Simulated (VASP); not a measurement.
# ZrSe3 with PBEsol: from relaxation to properties, part 7 of 7

Wanted: the relaxed cell of ZrSe3 and its properties. The start is a cell from a database of measured crystal structures.

VASP 6.6.1; PBEsol; plane waves and PAW (Zr_sv, Se).

Still holding for the runs below: The gap is under twice the smearing width, so the edge states are partly filled and the run can't tell a small gap from a semimetal.

So far. Step 13 (Volume scan with PBEsol, volume scale 1.04): The pressure falls from -1.66 to -3.15 GPa.

### Step 14. Volume scan with PBEsol, volume scale 1.06

A prediction first. A parabola through the 6 pressures of evenly scaled cells so far, P = 0.00 -87.8 t +194 t² GPa with t = ln(V/V₁) and V₁ the volume at scale 1, gives -4.46 GPa at t = +0.0583.

Input file INCAR:

```
SYSTEM = ZrSe3
PREC = Accurate
ENCUT = 400
EDIFF = 1E-06
NELM = 100
ISMEAR = 0
SIGMA = 0.05
LREAL = .FALSE.
ALGO = Normal
GGA = PS
NBANDS = 38
LASPH = .TRUE.
LORBIT = 11
LWAVE = .FALSE.
LCHARG = .FALSE.
KPAR = 4
ISIF = 2
```

Input file POSCAR:

```
ZrSe3
1.0
    5.4825209486      0.0000000000      0.0014492365
    0.0000000000      3.8006301813      0.0000000000
   -1.2431655308      0.0000000000      9.5334220258
Zr Se
2 6
Direct
    0.2855363512      0.2500000000      0.6572400187
    0.7144636488      0.7500000000      0.3427599813
    0.7630953288      0.2500000000      0.5561064748
    0.2369046712      0.7500000000      0.4438935252
    0.4515399475      0.2500000000      0.1749016445
    0.5484600525      0.7500000000      0.8250983555
    0.8931627708      0.2500000000      0.1697331022
    0.1068372292      0.7500000000      0.8302668978
```

Input file KPOINTS:

```
Automatic mesh
0
Gamma
4 5 2
0 0 0
```

PAW data sets: Zr_sv and Se (PBE family, release 64).

The run is started by

```console
$ mpirun -np 4 vasp_std
```

Log:

```text
[... set-up lines as in an earlier step ...]
 entering main loop
       N       E                     dE             d eps       ncg     rms          rms(c)
DAV:   1     0.398570463153E+03    0.39857E+03   -0.24479E+04  1392   0.116E+03
DAV:   2    -0.161578337604E+02   -0.41473E+03   -0.40493E+03  1692   0.298E+02
DAV:   3    -0.502983396678E+02   -0.34141E+02   -0.33653E+02  1956   0.747E+01
DAV:   4    -0.526706615085E+02   -0.23723E+01   -0.23676E+01  2200   0.164E+01
[...]
DAV:  13    -0.497785250763E+02    0.40887E-05   -0.18496E-05  1740   0.218E-02    0.934E-03
DAV:  14    -0.497785286067E+02   -0.35303E-05   -0.57638E-06  1412   0.107E-02    0.438E-03
DAV:  15    -0.497785286534E+02   -0.46727E-07   -0.50272E-07  1008   0.322E-03
   1 F= -.49778529E+02 E0= -.49777722E+02  d E =-.161269E-02
```

Run time: 28 s. Hardware: 4 MPI ranks of AMD EPYC 7R32 (Zen 2), shared host; peak memory 1 GiB; 1.8 min of CPU time.

OUTCAR, selected parts (step 14):

```text
  Total       -6.4530135     -5.4386917     -4.8256021      0.0000000      0.0000000      0.0185732
  in kB      -52.0443341    -43.8637061    -38.9190643      0.0000000      0.0000000      0.1497955
  external PRESSURE =     -44.9423682 kB  Pullay stress =       0.0000000 kB

 POSITION                                       TOTAL-FORCE (eV/Angst)
 -----------------------------------------------------------------------------------
      0.74840      0.95016      6.26616         0.009968      0.000000      0.054264
      3.49095      2.85047      3.26871        -0.009968      0.000000     -0.054264
      3.49235      0.95016      5.30270         0.002218      0.000000     -0.286691
      0.74700      2.85047      4.23217        -0.002218     -0.000000      0.286691
      2.25815      0.95016      1.66807         0.587798      0.000000      0.343488
      1.98121      2.85047      7.86681        -0.587798     -0.000000     -0.343488
      4.68578      0.95016      1.61943        -0.573080      0.000000      0.359502
     -0.44642      2.85047      7.91544         0.573080      0.000000     -0.359502
 -----------------------------------------------------------------------------------
    total drift:                               -0.000000      0.000000      0.000000

  FREE ENERGIE OF THE ION-ELECTRON SYSTEM (eV)
  ---------------------------------------------------
  free  energy   TOTEN  =       -49.7785286534 eV

  energy  without entropy=      -49.7769159653  energy(sigma->0) =      -49.77772231

[... 1 part as in an earlier step ...]

[... 2 further parts left out ...]
[key lines of the parts left out:]
E-fermi :   4.2819
```

The pressure falls from -3.15 to -4.49 GPa. The parabola predicted -4.46 GPa, +0.04 GPa off.

### Step 15. Comparing the runs

Times are for 4 MPI ranks of AMD EPYC 7R32 (Zen 2), shared host. The runs compared:

| no. | volume scale | energy above the lowest point (meV/atom) | pressure (GPa) | time | memory (GiB) |
| --- | --- | --- | --- | --- | --- |
| 1 | 0.94 | 26.49 | 6.174 | 25 s | 0.91 |
| 2 | 0.96 | 11.54 | 3.896 | 25 s | 0.95 |
| 3 | 0.98 | 2.92 | 1.846 | 25 s | 0.95 |
| 4 | 1 | 0 | 0.002341 | 25 s | 0.95 |
| 5 | 1.02 | 2.21 | -1.658 | 25 s | 0.94 |
| 6 | 1.04 | 9.03 | -3.151 | 29 s | 1.0 |
| 7 | 1.06 | 20 | -4.494 | 28 s | 1.0 |

### Step 16. Fit for PBEsol

This step: Birch-Murnaghan fit, PBEsol; plane waves and PAW (VASP 6.6.1).

Derived from the runs above.

This step gave:

| Item | Value |
| --- | --- |
| pressure derivative of the bulk modulus | 4.285 |
| r.m.s. error of the fit | 2.01e-6 eV/atom |
| minimum inside the sampled range | yes |
| bulk modulus | 87.17 GPa |
| equilibrium volume of the fit | 23.45 Å³/atom |

The energy above the fitted minimum by volume:

| volume (Å³/atom) | energy above the fitted minimum (eV/atom) |
| --- | --- |
| 22.02 | 0.0265 |
| 22.49 | 0.0115 |
| 22.96 | 0.00293 |
| 23.43 | 4.9e-6 |
| 23.89 | 0.00221 |
| 24.36 | 0.00904 |
| 24.83 | 0.0200 |

The fitted volume lies +0.10 % from the relaxed one. At a finite cutoff and mesh the minimum of the energy and the zero of the stress don't quite coincide, and the relaxation stops at a threshold. The atoms bear forces along the scan, since they were held; freeing them would lower the modulus.

### Step 17. What came out

- relaxed volume: 23.43 Å³/atom
- relaxed conventional cell a, b, c: 5.377, 3.728, 9.429 Å; angles 90.0, 97.4, 90.0°
- space group after relaxing, within 0.02 Å: P2_1/m (No. 11)
- band gap: 0.0471 eV, indirect (least direct gap of that run 0.473 eV)
- gap among the points of the DOS mesh alone, an upper bound: 0.0474 eV
- highest zone-centre mode: 280 cm⁻¹
- bulk modulus from the fit: 87.2 GPa
- volume from the fit: 23.5 Å³/atom

In words: With PBEsol, ZrSe3 relaxes to 23.43 Å³/atom in space group P2_1/m (held by the symmetry of the run), has an indirect gap of 0.0471 eV and has a bulk modulus of 87.2 GPa at fixed shape and positions, an upper bound. Against the listed cell the volume lies -1.3 % (a -0.6 %, b -0.6 %, c -0.2 %). Bands along the symmetry lines (PBEsol): The path shows an indirect gap of 0.05 eV (valence top at Γ, conduction bottom between A and X). The least direct gap is 0.47 eV. Vibrations at Γ (PBEsol): The highest mode in this list at Γ, 280.1 cm⁻¹, has its largest share on Se (66 % of the kinetic energy). Semilocal functionals usually underestimate gaps. Spin-orbit coupling is left out; it would split some degenerate bands. Modes at Γ alone can't show that the crystal is stable at other wave vectors, and the LO-TO splitting is not included. The bonds form layers, and without a dispersion term the spacing between them, and what depends on it, is unreliable. No search among competing phases was made, and a listed structure need not be the one stable at ambient conditions. All values are for a static lattice at zero temperature.

[Lines on the potential files, build, host, timing and source positions are cut from VASP's logs without a mark.]

[Logs are printed without paths, hosts, clocks, repeated set-up lines and the standing remarks that a program may print on its own settings, such as how far it seeks lower states.]

[Hosts, paths, dates, database ids (printed as entryN), source tags and the programs' standing remarks are cut or masked in the printed files.]

[A measured line is paired with the nearest computed mode of its activity, which favours agreement.]

[In band tables of VASP the shares of atoms and orbitals are scaled to a sum of 1 inside the atoms' spheres.]
